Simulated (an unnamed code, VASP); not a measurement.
# Ti2CS in two plane-wave programs, part 2 of 2

Aim: how closely do two programs agree when they are given the same cell, functional and k mesh? The cell is taken from a series of runs on this material, whose earlier steps may have relaxed, scaled, displaced or heated it; both programs get it as it stands.

VASP 6.6.1 and the unnamed code.

So far: Set-up; the unnamed code: relaxation of cell and atoms, PBE.

### 3. VASP: relaxation of cell and atoms, PBE

Level of this step: PBE, no spin polarisation; plane waves and PAW (Ti_sv, C, S) (VASP).

The same cell, functional, mesh and smearing now go to VASP, with its own data sets.

Lines of VASP's logs that name or quote its potential files are left out.

INCAR reads:

```
SYSTEM = Ti2CS
PREC = Accurate
ENCUT = 600
EDIFF = 1E-07
NELM = 120
ISMEAR = 1
SIGMA = 0.25
LREAL = .FALSE.
ALGO = Normal
GGA = PE
NBANDS = 42
LASPH = .TRUE.
LORBIT = 11
LWAVE = .FALSE.
LCHARG = .FALSE.
ISIF = 3
IBRION = 2
NSW = 80
EDIFFG = -0.005
GGA_COMPAT = .FALSE.
NELMIN = 4
KPAR = 2
```

POSCAR reads:

```
Ti2CS
1.0
    3.2100000000      0.0000000000      0.0000000000
   -1.6050000000      2.7799420000      0.0000000000
    0.0000000000      0.0000000000     11.2000000000
Ti C S
4 2 2
Direct
    0.3333332134      0.6666664269      0.0990000000
    0.6666666067      0.3333332134      0.5990000000
    0.3333332134      0.6666664269      0.4010000000
    0.6666666067      0.3333332134      0.9010000000
    0.0000000000      0.0000000000      0.0000000000
    0.0000000000      0.0000000000      0.5000000000
    0.6666666067      0.3333332134      0.2500000000
    0.3333332134      0.6666664269      0.7500000000
```

KPOINTS reads:

```
Automatic mesh
0
Gamma
18 18 6
0 0 0
```

Potentials, in the order of the species: Ti_sv, C and S (PBE family, release 64).

Started as:

```console
$ mpirun -np 2 vasp_std
```

Numbers of over 12 decimals in the logs are rounded to 6 here.

Output:

```text
[banner, memory and clock lines left out]
running    2 mpi-ranks, on    1 nodes
 distrk:  each k-point on    1 cores,    2 groups
 distr:  one band on    1 cores,    1 groups

 POSCAR found type information on POSCAR TiC S
 POSCAR found :  3 types and       8 ions
 LDA part: xc-table for (Slater+PW92), standard interpolation
 POSCAR, INCAR and KPOINTS ok, starting setup
 FFT: planning ... GRIDC
 FFT: planning ... GRID_SOFT
 FFT: planning ... GRID
 WAVECAR not read
 entering main loop
       N       E                     dE             d eps       ncg     rms          rms(c)
DAV:   1     0.958584866763E+03    0.95858E+03   -0.36486E+04 12432   0.213E+03
DAV:   2     0.747140234637E+02   -0.88387E+03   -0.86376E+03 12440   0.620E+02
DAV:   3    -0.704486765785E+02   -0.14516E+03   -0.14177E+03 19482   0.203E+02
DAV:   4    -0.839086573144E+02   -0.13460E+02   -0.13372E+02 18024   0.615E+01
DAV:   5    -0.846748981115E+02   -0.76624E+00   -0.76535E+00 19712   0.133E+01    0.317E+01
DAV:   6    -0.684711666777E+02    0.16204E+02   -0.13292E+02 17404   0.680E+01    0.118E+01
DAV:   7    -0.681718216719E+02    0.29935E+00   -0.13987E+01 18130   0.212E+01    0.657E+00
DAV:   8    -0.681627680532E+02    0.90536E-02   -0.12474E+00 18416   0.575E+00    0.203E+00
DAV:   9    -0.681467961388E+02    0.15972E-01   -0.27079E-01 18216   0.258E+00    0.852E-01
DAV:  10    -0.681513022078E+02   -0.45061E-02   -0.61540E-02 18310   0.132E+00    0.340E-01
DAV:  11    -0.681511397119E+02    0.16250E-03   -0.63621E-03 18374   0.482E-01    0.110E-01
DAV:  12    -0.681513039545E+02   -0.16424E-03   -0.14214E-03 17620   0.201E-01    0.313E-02
DAV:  13    -0.681513056881E+02   -0.17336E-05   -0.22150E-04 18846   0.102E-01    0.239E-02
DAV:  14    -0.681512998110E+02    0.58772E-05   -0.35209E-05 17486   0.340E-02    0.512E-03
DAV:  15    -0.681513001999E+02   -0.38892E-06   -0.19795E-06 18622   0.101E-02    0.175E-03
DAV:  16    -0.681513003024E+02   -0.10251E-06   -0.29343E-07 11796   0.363E-03    0.675E-04
DAV:  17    -0.681513002485E+02    0.53932E-07   -0.49228E-08 10402   0.165E-03
   1 F= -.68151300E+02 E0= -.68153966E+02  d E =-.681513E+02
[...]
2 F= -.68154015E+02 E0= -.68156799E+02  d E =-.271432E-02
[...]
3 F= -.68154188E+02 E0= -.68156948E+02  d E =-.288806E-02
[...]
4 F= -.68154470E+02 E0= -.68157237E+02  d E =-.281869E-03
[...]
5 F= -.68154617E+02 E0= -.68157381E+02  d E =-.428894E-03
 curvature:  -0.36 expect dE=-0.401E-05 dE for cont linesearch -0.341E-09
 trial: gam= 0.00648 g(F)=  0.910E-05 g(S)=  0.204E-05 ort = 0.127E-05 (trialstep = 0.890E+00)
 search vector abs. value=  0.112E-04
 bond charge predicted
       N       E                     dE             d eps       ncg     rms          rms(c)
DAV:   1    -0.681546023105E+02    0.14890E-04   -0.17033E-03 15390   0.626E-01    0.281E-02
DAV:   2    -0.681546252227E+02   -0.22912E-04   -0.38962E-04 13110   0.128E-01    0.149E-02
DAV:   3    -0.681546231829E+02    0.20398E-05   -0.23703E-05 18068   0.395E-02    0.575E-03
DAV:   4    -0.681546227951E+02    0.38779E-06   -0.52772E-06 18272   0.126E-02    0.240E-03
DAV:   5    -0.681546226276E+02    0.16749E-06   -0.18397E-06 16640   0.724E-03    0.186E-03
DAV:   6    -0.681546225238E+02    0.10378E-06   -0.12141E-07  8892   0.237E-03    0.123E-03
DAV:   7    -0.681546224240E+02    0.99835E-07   -0.38239E-07 10484   0.279E-03
   6 F= -.68154622E+02 E0= -.68157383E+02  d E =-.522339E-05
 trial-energy change:   -0.000005  1 .order   -0.000005   -0.000010   -0.000001
 step:   0.9870(harm=  0.9870)  dis= 0.00033  next Energy=   -68.154623 (dE=-0.550E-05)
 reached required accuracy - stopping structural energy minimisation
```

From OUTCAR (step 3):

```text
ion  position               nearest neighbor table
   1  0.333  0.667  0.099-   5 2.16   5 2.16   5 2.16   7 2.51   7 2.51   7 2.51   4 2.89   4 2.89
                             4 2.89
   2  0.667  0.333  0.599-   6 2.16   6 2.16   6 2.16   8 2.51   8 2.51   8 2.51   3 2.89   3 2.89
                             3 2.89
   3  0.333  0.667  0.401-   6 2.16   6 2.16   6 2.16   7 2.51   7 2.51   7 2.51   2 2.89   2 2.89
                             2 2.89
   4  0.667  0.333  0.901-   5 2.16   5 2.16   5 2.16   8 2.51   8 2.51   8 2.51   1 2.89   1 2.89
                             1 2.89
   5  0.000  0.000  0.000-   1 2.16   4 2.16   4 2.16   1 2.16   1 2.16   4 2.16
   6  0.000  0.000  0.500-   3 2.16   2 2.16   2 2.16   3 2.16   3 2.16   2 2.16
   7  0.667  0.333  0.250-   1 2.51   3 2.51   1 2.51   3 2.51   1 2.51   3 2.51
   8  0.333  0.667  0.750-   2 2.51   4 2.51   2 2.51   4 2.51   2 2.51   4 2.51

  LATTYP: Found a hexagonal cell.
 ALAT       =     3.2100000000
 C/A-ratio  =     3.4890965732

 Subroutine GETGRP returns: Found 24 space group operations
 (whereof 12 operations were pure point group operations)

The static configuration has the point symmetry D_3d.
 The point group associated with its full space group is D_6h.

 Found    148 irreducible k-points:

   k-points           NKPTS =    148   k-points in BZ     NKDIM =    148   number of bands    NBANDS=     42

   dimension x,y,z NGX =    28 NGY =   28 NGZ =   90
   dimension x,y,z NGXF=    56 NGYF=   56 NGZF=  180

   ENCUT  =  600.0 eV  44.10 Ry    6.64 a.u.   6.41  6.41 22.37*2*pi/ulx,y,z

   NELECT =      68.0000    total number of electrons

 k-points in reciprocal lattice and weights: Automatic mesh
   0.00000000  0.00000000  0.00000000       0.001
   0.05555556 -0.00000000  0.00000000       0.003
   0.11111111 -0.00000000  0.00000000       0.003
   0.16666667 -0.00000000  0.00000000       0.003
   0.22222222  0.00000000  0.00000000       0.003
   0.27777778 -0.00000000  0.00000000       0.003
   0.33333333 -0.00000000  0.00000000       0.003
   0.38888889  0.00000000  0.00000000       0.003
   0.44444444  0.00000000  0.00000000       0.003
[...]
0.33333333  0.27777778  0.50000000       0.006
   0.33333333  0.33333333  0.50000000       0.001

 average (electrostatic) potential at core
       1 -71.3053       2 -71.3053       3 -71.3053       4 -71.3053       5 -44.4193
       6 -44.4193       7 -82.6013       8 -82.6013

 E-fermi :   9.9332

 k-point     1 :       0.0000    0.0000    0.0000
  band No.  band energies     occupation
    ...
     31       9.3262      2.00317
     32       9.3262      2.00317
     33       9.6997      2.03370
     34       9.8311      1.63136
     35       9.8311      1.63135
     36      10.0141      0.48291
     37      10.0141      0.48290
     38      10.8043     -0.00001
     39      10.8043     -0.00001
     40      10.9229     -0.00000
    ...

 k-point     2 :       0.0556   -0.0000    0.0000
  band No.  band energies     occupation
    ...
     30       8.0248      2.00000
     31       8.8296      2.00000
     32       9.0520      2.00001
     33       9.7092      2.02144
     34       9.9369      0.97509
     35      10.0508      0.29311
     36      10.0795      0.17333
     37      10.0932      0.12578
     38      10.7799     -0.00002
     39      10.8487     -0.00000
    ...

 k-point     3 :       0.1111   -0.0000    0.0000
  band No.  band energies     occupation
    ...
     30       7.8284      2.00000
     31       8.0291      2.00000
     32       8.6526      2.00000
     33       9.5787      2.06218
     34       9.7393      1.96705
     35      10.1515     -0.01302
     36      10.4027     -0.02323
     37      10.4039     -0.02292
     38      10.7410     -0.00005
     39      10.8802     -0.00000
    ...

  Total        0.0055136      0.0055136      0.0059284      0.0000000      0.0000000     -0.0000000
  in kB        0.0882893      0.0882893      0.0949322      0.0000000      0.0000000     -0.0000000
  external PRESSURE =       0.0905036 kB  Pullay stress =       0.0000000 kB

  energy-cutoff  :      600.00
  volume of cell :      100.05
      direct lattice vectors                 reciprocal lattice vectors
     3.203119412 -0.000000000 -0.000000000     0.312195667  0.180246223 -0.000000000
    -1.601559706  2.773983233 -0.000000000     0.000000000  0.360492446 -0.000000000
     0.000000000  0.000000000 11.260587835     0.000000000  0.000000000  0.088805311

 POSITION                                       TOTAL-FORCE (eV/Angst)
 -----------------------------------------------------------------------------------
     -0.00000      1.84932      1.11673        -0.000000     -0.000000     -0.000171
      1.60156      0.92466      6.74702        -0.000000      0.000000     -0.000171
     -0.00000      1.84932      4.51357         0.000000     -0.000000      0.000171
      1.60156      0.92466     10.14386        -0.000000      0.000000      0.000171
      1.60156      2.77398     -0.00000        -0.000000     -0.000000     -0.000000
      1.60156      2.77398      5.63029        -0.000000     -0.000000     -0.000000
      1.60156      0.92466      2.81515         0.000000     -0.000000     -0.000000
     -0.00000      1.84932      8.44544         0.000000      0.000000     -0.000000
 -----------------------------------------------------------------------------------
    total drift:                                0.000001      0.004038      0.000000

  FREE ENERGIE OF THE ION-ELECTRON SYSTEM (eV)
  ---------------------------------------------------
  free  energy   TOTEN  =       -68.1546224240 eV

  energy  without entropy=      -68.1629053204  energy(sigma->0) =      -68.15738339

 reached required accuracy - stopping structural energy minimisation

 total charge
# of ion       s       p       d       tot
------------------------------------------
    1        2.181   6.188   1.968  10.338
    2        2.181   6.188   1.968  10.338
    3        2.181   6.188   1.968  10.338
    4        2.181   6.188   1.968  10.338
    5        0.882   1.511   0.000   2.393
    6        0.882   1.511   0.000   2.393
    7        1.321   2.473   0.000   3.794
    8        1.321   2.473   0.000   3.794
--------------------------------------------------
tot         13.132  32.720   7.873  53.725

[... 3 further parts left out ...]
```

CONTCAR:

```
Ti2CS
   1.00000000000000
     3.2031194120152797   -0.0000000000000000   -0.0000000000000000
    -1.6015597060076399    2.7739832330964793   -0.0000000000000000
     0.0000000000000000    0.0000000000000000   11.2605878347471720
  Ti              C               S
     4     2     2
Direct
     0.3333332134000031    0.6666664269000009    0.0991713516139743
     0.6666666066999980    0.3333332134000031    0.5991713516139744
     0.3333332134000031    0.6666664269000009    0.4008286483860257
     0.6666666066999980    0.3333332134000031    0.9008286483860256
     1.0000000000000000    1.0000000000000000    0.0000000000000000
     1.0000000000000000    1.0000000000000000    0.5000000000000000
     0.6666666066999980    0.3333332134000031    0.2500000000000000
     0.3333332134000031    0.6666664269000009    0.7500000000000000
```

This run has no spin polarisation, so a moment on Ti, if there is one, isn't seen. The run keeps the 24 symmetry operations of its start, so it cannot find a distortion of lower symmetry.

### 4. Differences

Known differences besides the potentials themselves: the cutoff is 420 eV in the unnamed code and 600 eV in VASP; the unnamed code adds a Pulay correction to the stress that steers its cell, VASP none. Total energies have different zeros and are not compared.

The two programs side by side:

```csv
quantity,unnamed code,VASP,difference
volume (Å³),100.02,100.05,-0.03 %
"edge a after relaxation, in the typed setting (Å)",3.203,3.203,-0.01 %
"edge c after relaxation, in the typed setting (Å)",11.260,11.261,-0.01 %
```

### 5. Outcome

```json
{
 "difference in volume (relaxation of cell and atoms, PBE)": "-0.031 %"
}
```

The difference in volume is -0.031 % (relaxation of cell and atoms, PBE), within the 1.2 % picked in this series as the mark of a large difference, as far as the stopping tolerances let one tell. Such differences can come from data sets, numerical settings and the points named under the comparisons, not from the functional's error against experiment.

[Lines on the potential files, build, host, timing and source positions are cut from VASP's logs without a mark.]

[Logs are printed without paths, hosts, clocks, repeated set-up lines and the standing remarks that a program may print on its own settings, such as how far it seeks lower states.]

[Hosts, paths, dates, database ids (printed as entryN), source tags and the programs' standing remarks are cut or masked in the printed files.]

[VASP runs that did not converge can be left out without a line of their own.]
